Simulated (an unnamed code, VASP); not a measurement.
# La3InB: VASP beside the unnamed code, part 2 of 2

Wanted: the spread between two codes on one cell, functional and k mesh. The cell is taken from a series of runs on this material, whose earlier steps may have relaxed, scaled, displaced or heated it; both programs get it as it stands.

VASP 6.6.1 and the unnamed code.

So far: Starting point; the unnamed code: relaxation of cell and atoms, PBEsol, pair 1.

### Step 3. VASP: relaxation of cell and atoms, PBEsol, pair 1

Level of this step: PBEsol; plane waves and PAW (La, In_d, B) (VASP).

The same cell, functional, mesh and smearing now go to VASP, with its own data sets.

Lines of VASP's logs that name or quote its potential files are left out.

Contents of INCAR:

```
SYSTEM = La3InB
PREC = Accurate
ENCUT = 500
EDIFF = 1E-07
NELM = 200
ISMEAR = 1
SIGMA = 0.2
LREAL = .FALSE.
ALGO = Normal
GGA = PS
NBANDS = 30
LASPH = .TRUE.
LORBIT = 11
LWAVE = .FALSE.
LCHARG = .FALSE.
ISIF = 3
IBRION = 2
NSW = 80
EDIFFG = -0.005
GGA_COMPAT = .FALSE.
NELMIN = 4
LMAXMIX = 6
KPAR = 2
```

Contents of POSCAR:

```
La3InB
1.0
    5.2204680000      0.0000000000      0.0000000000
    0.0000000000      3.6583390000      3.7353590000
    0.0000000000     -3.6583390000      3.7353590000
La In B
3 1 1
Direct
    0.5000000000      0.0015190523      0.5417500150
    0.5000000000      0.5417500150      0.0015190523
    0.0000000000      0.4675111549      0.4675111549
    0.0000000000      0.0032853603      0.0032853603
    0.5000000000      0.5033277926      0.5033277926
```

Contents of KPOINTS:

```
Automatic mesh
0
Gamma
8 8 8
0 0 0
```

The projector-augmented-wave data sets are La, In_d and B (PBE family, release 64).

Run with:

```bash
mpirun -np 2 vasp_std
```

Numbers of over 12 decimals in the logs are rounded to 6 here.

Output:

```text
[banner, memory and clock lines left out]
running    2 mpi-ranks, on    1 nodes
 distrk:  each k-point on    1 cores,    2 groups
 distr:  one band on    1 cores,    1 groups

 POSCAR found type information on POSCAR LaInB
 POSCAR found :  3 types and       5 ions
|                                                                             |
|               ----> ADVICE to this user running VASP <----                  |
|                                                                             |
|     You enforced a specific xc type in the INCAR file but a different       |
|     [... a line on the potential file left out ...]
|     I HOPE YOU KNOW WHAT YOU ARE DOING!                                     |
|                                                                             |

 LDA part: xc-table for (Slater+PW92), standard interpolation
 POSCAR, INCAR and KPOINTS ok, starting setup
 FFT: planning ... GRIDC
 FFT: planning ... GRID_SOFT
 FFT: planning ... GRID
 WAVECAR not read
 entering main loop
       N       E                     dE             d eps       ncg     rms          rms(c)
DAV:   1     0.605009129943E+03    0.60501E+03   -0.17087E+04  6300   0.221E+03
DAV:   2     0.121869330346E+03   -0.48314E+03   -0.47261E+03  9452   0.462E+02
DAV:   3    -0.115910363448E+02   -0.13346E+03   -0.13150E+03  9696   0.299E+02
DAV:   4    -0.286883916935E+02   -0.17097E+02   -0.16292E+02 11808   0.103E+02
DAV:   5    -0.308965974810E+02   -0.22082E+01   -0.21461E+01 12352   0.371E+01    0.993E+00
DAV:   6    -0.269850545837E+02    0.39115E+01   -0.35905E+01 11000   0.288E+01    0.482E+00
DAV:   7    -0.268487040068E+02    0.13635E+00   -0.36129E+00 12144   0.155E+01    0.203E+00
DAV:   8    -0.268442277469E+02    0.44763E-02   -0.42855E-01 12320   0.458E+00    0.967E-01
DAV:   9    -0.268403720418E+02    0.38557E-02   -0.43871E-02 12032   0.151E+00    0.274E-01
DAV:  10    -0.268407779944E+02   -0.40595E-03   -0.74389E-03 12568   0.601E-01    0.103E-01
DAV:  11    -0.268409018200E+02   -0.12383E-03   -0.11372E-03 12376   0.258E-01    0.787E-02
DAV:  12    -0.268410391037E+02   -0.13728E-03   -0.76991E-04 11840   0.188E-01    0.351E-02
DAV:  13    -0.268410673955E+02   -0.28292E-04   -0.14960E-04 12584   0.765E-02    0.195E-02
DAV:  14    -0.268410956671E+02   -0.28272E-04   -0.17979E-04 11736   0.712E-02    0.596E-03
DAV:  15    -0.268411001179E+02   -0.44507E-05   -0.39333E-05 12192   0.359E-02    0.194E-03
DAV:  16    -0.268411008621E+02   -0.74422E-06   -0.61470E-06 10088   0.154E-02    0.108E-03
DAV:  17    -0.268411010868E+02   -0.22471E-06   -0.16207E-06  9728   0.826E-03    0.569E-04
DAV:  18    -0.268411012021E+02   -0.11533E-06   -0.41834E-07  7532   0.535E-03    0.283E-04
DAV:  19    -0.268411011673E+02    0.34849E-07   -0.56685E-08  5256   0.403E-03
   1 F= -.26841101E+02 E0= -.26840420E+02  d E =-.268411E+02
[...]
2 F= -.26841107E+02 E0= -.26840428E+02  d E =-.612322E-05
[...]
3 F= -.26841108E+02 E0= -.26840431E+02  d E =-.706573E-05
 curvature:  -0.93 expect dE=-0.841E-05 dE for cont linesearch -0.331E-07
 trial: gam= 1.11622 g(F)=  0.297E-05 g(S)=  0.612E-05 ort =-0.556E-06 (trialstep = 0.543E+00)
 search vector abs. value=  0.186E-04
 bond charge predicted
       N       E                     dE             d eps       ncg     rms          rms(c)
DAV:   1    -0.268411098343E+02   -0.16827E-05   -0.56507E-04 10206   0.161E-01    0.807E-03
DAV:   2    -0.268411125786E+02   -0.27443E-05   -0.41174E-05 10240   0.630E-02    0.275E-03
DAV:   3    -0.268411126500E+02   -0.71416E-07   -0.30268E-06 11522   0.162E-02    0.191E-03
DAV:   4    -0.268411125434E+02    0.10658E-06   -0.41326E-07  7616   0.646E-03    0.616E-04
DAV:   5    -0.268411125033E+02    0.40161E-07   -0.95654E-08  4816   0.451E-03
   4 F= -.26841113E+02 E0= -.26840433E+02  d E =-.427023E-05
 ZBRENT: can't locate minimum, use default step
 trial-energy change:   -0.000004  1 .order   -0.000004   -0.000005   -0.000004
 step:   2.1724(harm=  5.0423)  dis= 0.00141  next Energy=   -26.841130 (dE=-0.214E-04)
 reached required accuracy - stopping structural energy minimisation
```

Hardware: 2 MPI ranks of Intel Xeon Platinum 8375C at 2.90GHz (Ice Lake), shared host.

From OUTCAR (step 3):

```text
ion  position               nearest neighbor table
   1  0.500  0.002  0.542-   5 2.62   5 2.63   2 3.36   4 3.55   4 3.55   3 3.59   3 3.59   4 3.84
                             4 3.84
   2  0.500  0.542  0.002-   5 2.62   5 2.63   1 3.36   4 3.55   4 3.55   3 3.59   3 3.59   4 3.84
                             4 3.84
   3  0.000  0.468  0.468-   5 2.62   5 2.62   4 3.47   2 3.59   1 3.59   2 3.59   1 3.59   4 3.67
                             4 3.67
   4  0.000  0.003  0.003-   3 3.47   2 3.55   1 3.55   1 3.55   2 3.55   3 3.67   3 3.67   2 3.84
                             1 3.84   1 3.84   2 3.84
   5  0.500  0.503  0.503-   1 2.62   2 2.62   3 2.62   3 2.62   1 2.63   2 2.63

  LATTYP: Found a base centered orthorhombic cell.
 ALAT       =     7.3166780000
 B/A-ratio  =     1.0210532704
 C/A-ratio  =     0.7135024939

 Subroutine GETGRP returns: Found  4 space group operations
 (whereof  4 operations were pure point group operations)

The static configuration has the point symmetry C_2v.

 Found    105 irreducible k-points:

   k-points           NKPTS =    105   k-points in BZ     NKDIM =    105   number of bands    NBANDS=     30

   dimension x,y,z NGX =    40 NGY =   40 NGZ =   40
   dimension x,y,z NGXF=    80 NGYF=   80 NGZF=   80

   ENCUT  =  500.0 eV  36.75 Ry    6.06 a.u.   9.52  9.53  9.53*2*pi/ulx,y,z

   NELECT =      49.0000    total number of electrons

 k-points in reciprocal lattice and weights: Automatic mesh
   0.00000000  0.00000000  0.00000000       0.002
   0.12500000  0.00000000  0.00000000       0.004
   0.25000000  0.00000000  0.00000000       0.004
   0.37500000  0.00000000  0.00000000       0.004
   0.50000000  0.00000000  0.00000000       0.002
   0.00000000  0.12500000  0.00000000       0.008
   0.12500000  0.12500000  0.00000000       0.016
   0.25000000  0.12500000  0.00000000       0.016
   0.37500000  0.12500000  0.00000000       0.016
[...]
0.37500000  0.50000000  0.50000000       0.004
   0.50000000  0.50000000  0.50000000       0.002

 average (electrostatic) potential at core
       1 -96.3088       2 -96.3088       3 -96.3073       4 -92.9477       5 -24.4240

 E-fermi :   7.1991

 k-point     1 :       0.0000    0.0000    0.0000
  band No.  band energies     occupation
    ...
     20       6.5605      2.00006
     21       6.7377      2.00525
     22       6.8286      2.02498
     23       6.8397      2.02909
     24       6.9177      2.06301
     25       8.1262     -0.00000
     26       8.2055     -0.00000
     27       8.2127     -0.00000
     28       8.2877     -0.00000
     29       8.3103     -0.00000
    ...

 k-point     2 :       0.1250    0.0000    0.0000
  band No.  band energies     occupation
    ...
     20       6.4430      2.00000
     21       6.6088      2.00024
     22       6.7757      2.01074
     23       6.9794      2.06516
     24       7.0875      1.80064
     25       7.8193     -0.00011
     26       8.0374     -0.00000
     27       8.0776     -0.00000
     28       8.2630     -0.00000
     29       8.3757     -0.00000
    ...

 k-point     3 :       0.2500    0.0000    0.0000
  band No.  band energies     occupation
    ...
     20       6.0118      2.00000
     21       6.4842      2.00001
     22       6.7335      2.00482
     23       7.0161      2.02786
     24       7.0568      1.92763
     25       7.4132     -0.06197
     26       7.8833     -0.00001
     27       8.0509     -0.00000
     28       8.3939     -0.00000
     29       8.4302     -0.00000
    ...

  Total        0.0169122      0.0151522      0.0128598      0.0000000      0.0000000      0.0000000
  in kB        0.1900134      0.1702388      0.1444831      0.0000000      0.0000000      0.0000000
  external PRESSURE =       0.1682451 kB  Pullay stress =       0.0000000 kB

  energy-cutoff  :      500.00
  volume of cell :      142.60
      direct lattice vectors                 reciprocal lattice vectors
     5.219431211  0.000000000  0.000000000     0.191591758  0.000000000  0.000000000
     0.000000000  3.658031151  3.734443734     0.000000000  0.136685550  0.133888749
     0.000000000 -3.658031151  3.734443734     0.000000000 -0.136685550  0.133888749

 POSITION                                       TOTAL-FORCE (eV/Angst)
 -----------------------------------------------------------------------------------
      2.60972     -1.97558      2.02842         0.000000      0.002576     -0.002456
      2.60972      1.97558      2.02842         0.000000     -0.002576     -0.002456
      0.00000      0.00000      3.49279         0.000000      0.000000      0.004679
      0.00000      0.00000      0.02445         0.000000      0.000000     -0.000220
      2.60972      0.00000      3.75915         0.000000      0.000000      0.000453
 -----------------------------------------------------------------------------------
    total drift:                                0.000000     -0.000001     -0.000944

  FREE ENERGIE OF THE ION-ELECTRON SYSTEM (eV)
  ---------------------------------------------------
  free  energy   TOTEN  =       -26.8411125033 eV

  energy  without entropy=      -26.8390752083  energy(sigma->0) =      -26.84043340

 reached required accuracy - stopping structural energy minimisation

 total charge
# of ion       s       p       d       f       tot
--------------------------------------------------
    1        2.067   5.578   0.870   0.125   8.639
    2        2.067   5.578   0.870   0.125   8.639
    3        2.066   5.581   0.860   0.121   8.629
    4        0.899   0.687   9.810   0.000  11.396
    5        0.790   0.969   0.000   0.000   1.760
--------------------------------------------------
tot          7.890  18.392  12.410   0.370  39.062

[... 3 further parts left out ...]
```

CONTCAR:

```
La3InB
   1.00000000000000
     5.2194312108411491    0.0000000000000000    0.0000000000000000
     0.0000000000000000    3.6580311514873456    3.7344437338576197
     0.0000000000000000   -3.6580311514873456    3.7344437338576197
  La              In              B
     3     1     1
Direct
     0.5000000000000000    0.0015497397963920    0.5416166801742445
     0.5000000000000000    0.5416166801742445    0.0015497397963920
     0.0000000000000000    0.4676449600139927    0.4676449600139927
     0.0000000000000000    0.0032739332132384    0.0032739332132384
     0.5000000000000000    0.5033080619021247    0.5033080619021247
```

This run has no spin polarisation. Its electron count is odd, so without a moment it is a metal by construction. The run keeps the 4 symmetry operations of its start, so it cannot find a distortion of lower symmetry.

### Step 4. Comparison

Known differences besides the potentials themselves: the cutoff is 420 eV in the unnamed code and 500 eV in VASP; the unnamed code makes its cores anew for this functional, VASP keeps those of its PBE data sets; the unnamed code adds a Pulay correction to the stress that steers its cell, VASP none. Total energies have different zeros and are not compared.

Both answers:

```tsv
quantity	unnamed code	VASP	difference
volume (Å³)	142.68	142.60	+0.05 %
edge a after relaxation, in the typed setting (Å)	5.221	5.219	+0.02 %
edge b after relaxation, in the typed setting (Å)	5.228	5.228	+0.02 %
```

### Step 5. VASP: relaxation of cell and atoms, PBEsol, pair 2

The relaxed volume is the usual yardstick between codes: in a stiff, nearly cubic crystal its relative difference is about their pressure difference at one cell divided by the bulk modulus.

INCAR is that of step 3.

Contents of POSCAR:

```
La3InB
1.0
    5.2207510000      0.0000000000      0.0000000000
    0.0000000000      3.6582460000      3.7353460000
    0.0000000000     -3.6582460000      3.7353460000
La In B
3 1 1
Direct
    0.5000000000      0.9980412961      0.5382471762
    0.5000000000      0.5382471762      0.9980412961
    0.0000000000      0.4640509875      0.4640509875
    0.0000000000      0.9997771291      0.9997771291
    0.5000000000      0.4998831434      0.4998831434
```

KPOINTS is that of step 3.

Run with:

```bash
mpirun -np 2 vasp_std
```

Output:

```text
[banner, memory and clock lines left out]
running    2 mpi-ranks, on    1 nodes
[...]
[... a notice as in an earlier step ...]

 LDA part: xc-table for (Slater+PW92), standard interpolation
 POSCAR, INCAR and KPOINTS ok, starting setup
[...]
entering main loop
       N       E                     dE             d eps       ncg     rms          rms(c)
DAV:   1     0.604513313783E+03    0.60451E+03   -0.17130E+04  6300   0.220E+03
DAV:   2     0.119829670668E+03   -0.48468E+03   -0.47428E+03  9452   0.463E+02
DAV:   3    -0.119512246645E+02   -0.13178E+03   -0.12999E+03  9810   0.300E+02
DAV:   4    -0.286580387716E+02   -0.16707E+02   -0.15998E+02 11832   0.102E+02
[...]
DAV:  17    -0.268411263265E+02   -0.22648E-06   -0.16319E-06  9720   0.825E-03    0.550E-04
DAV:  18    -0.268411264412E+02   -0.11471E-06   -0.40378E-07  7544   0.538E-03    0.292E-04
DAV:  19    -0.268411264014E+02    0.39753E-07   -0.56454E-08  5302   0.395E-03
   1 F= -.26841126E+02 E0= -.26840446E+02  d E =-.268411E+02
[... from here on, the cycles between the ionic steps are left out ...]
   2 F= -.26841133E+02 E0= -.26840454E+02  d E =-.645034E-05
   3 F= -.26841134E+02 E0= -.26840456E+02  d E =-.715466E-05
   4 F= -.26841139E+02 E0= -.26840458E+02  d E =-.497471E-05
[...]
trial-energy change:   -0.000005  1 .order   -0.000005   -0.000006   -0.000005
 step:   3.0961(harm=  4.3307)  dis= 0.00166  next Energy=   -26.841149 (dE=-0.156E-04)
 reached required accuracy - stopping structural energy minimisation
```

From OUTCAR (step 5):

```text
  Total        0.0152906      0.0122395      0.0094174      0.0000000      0.0000000      0.0000000
  in kB        0.1717815      0.1375039      0.1057993      0.0000000      0.0000000      0.0000000
  external PRESSURE =       0.1383616 kB  Pullay stress =       0.0000000 kB

 POSITION                                       TOTAL-FORCE (eV/Angst)
 -----------------------------------------------------------------------------------
      2.60973      1.68268      5.73696         0.000000      0.002115     -0.002602
      2.60973     -1.68268      5.73696         0.000000     -0.002115     -0.002602
      0.00000      0.00000      3.46696         0.000000      0.000000      0.004398
      0.00000      0.00000      7.46735         0.000000      0.000000      0.000227
      2.60973      0.00000      3.73329         0.000000      0.000000      0.000579
 -----------------------------------------------------------------------------------
    total drift:                                0.000000      0.000000      0.000115

  FREE ENERGIE OF THE ION-ELECTRON SYSTEM (eV)
  ---------------------------------------------------
  free  energy   TOTEN  =       -26.8411385308 eV

  energy  without entropy=      -26.8390983108  energy(sigma->0) =      -26.84045846

[... 2 parts as in an earlier step ...]

[... 2 further parts left out ...]
[key lines of the parts left out:]
E-fermi :   7.1984
```

### Step 6. The unnamed code: relaxation of cell and atoms, PBEsol, pair 2

The same cell, functional, mesh and smearing now go to the unnamed code, which takes its cutoff from its data sets.

The cell is taken from a series of runs on this material, whose earlier steps may have relaxed, scaled, displaced or heated it; both programs get it as it stands.

Contents of input.yaml:

```yaml
crystal:
  lattice:
    - [5.2207507886, 0.0, 0.0]
    - [0.0, 3.6582463026, 3.7353456504]
    - [0.0, -3.6582463026, 3.7353456504]
  atoms:
    - { symbol: La, position: [0.5, 0.9980413231, 0.5382471659] }
    - { symbol: La, position: [0.5, 0.5382471659, 0.9980413231] }
    - { symbol: La, position: [0.0, 0.46405104, 0.46405104] }
    - { symbol: In, position: [0.0, 0.9997772385, 0.9997772385] }
    - { symbol: B, position: [0.5, 0.4998832324, 0.4998832324] }
kpoints:
  mp_grid: { grid: [8, 8, 8] }
hamiltonian:
  xc: pbesol
  pseudopotentials: { kind: paw, paw: { folder: soft_1 }, xc_functional: pbe }
scf:
  occupations: { method: methfessel_paxton, width: 0.2 }
output:
  forces: true
  stress: true
  eigenvalues: true
relax:
  adjacent_minimum: "off"
  f_tol: 0.001
  max_steps: 60
  cell: { stress_tol: 0.01 }
```

Run with:

```bash
dft run input.yaml --threads 4 --pin off --max-ram 10240MiB --backend cpu --events-out ev --progress --plain --runs-dir out
```

Output:

```text
[...]
Crystal: 5 atoms, lattice volume = 142.681 Å³
Basis set: ecut = 420 eV, 2813 PW (Γ), exchange–correlation on 72×72×72 points (8 copies of the dense FFT grid, shifted against one another)
Bands: 30, of which v1, the nominal top of the filled ones, is band 25 counted from 1 (24 counted from 0)
Symmetry: 4 space group operations
[...]
k-points: 105 of 512 (time reversal used)
[...]
cell:  # Å, volume = 142.6819 Å³
    - [5.220507, 0, 0]
    - [0, 3.658234, 3.735552]
    - [0, -3.658234, 3.735552]
  atoms:
    - { symbol: La, position: [0.5, 0.998017, 0.538304] }
    - { symbol: La, position: [0.5, 0.538304, 0.998017] }
    - { symbol: La, position: [0, 0.464053, 0.464053] }
    - { symbol: In, position: [0, 0.999812, 0.999812] }
    - { symbol: B, position: [0.5, 0.499815, 0.499815] }
[key lines of the parts left out:]
SCF converged after 4 iterations
Free energy (F): -24163.319790 eV
Fermi energy:    10.292008 eV
P = ⅓ Tr σ = -0.0007 GPa (-0.007 kbar)
```

It took 25 s on 4 threads of AMD EPYC 9B14 (Zen 4), shared host; peak memory 0.78 GiB.

### Step 7. Comparison

The two programs side by side:

```tsv
quantity	unnamed code	VASP	difference
volume (Å³)	142.68	142.61	+0.05 %
edge a after relaxation, in the typed setting (Å)	5.221	5.220	+0.02 %
edge b after relaxation, in the typed setting (Å)	5.229	5.228	+0.02 %
```

### Step 8. What came out

- difference in volume (relaxation of cell and atoms, PBEsol, pair 1): 0.053 %
- difference in volume (relaxation of cell and atoms, PBEsol, pair 2): 0.049 %

In words: The difference in volume is 0.053 % (relaxation of cell and atoms, PBEsol, pair 1), within the 1.2 % picked in this series as the mark of a large difference, as far as the stopping tolerances let one tell. 1 further pair of this series is not shown here. Such differences can come from data sets, numerical settings and the points named under the comparisons, not from the functional's error against experiment.

[Lines on the potential files, build, host, timing and source positions are cut from VASP's logs without a mark.]

[Logs are printed without paths, hosts, clocks, repeated set-up lines and the standing remarks that a program may print on its own settings, such as how far it seeks lower states.]

[Hosts, paths, dates, database ids (printed as entryN), source tags and the programs' standing remarks are cut or masked in the printed files.]

[VASP runs that did not converge can be left out without a line of their own.]
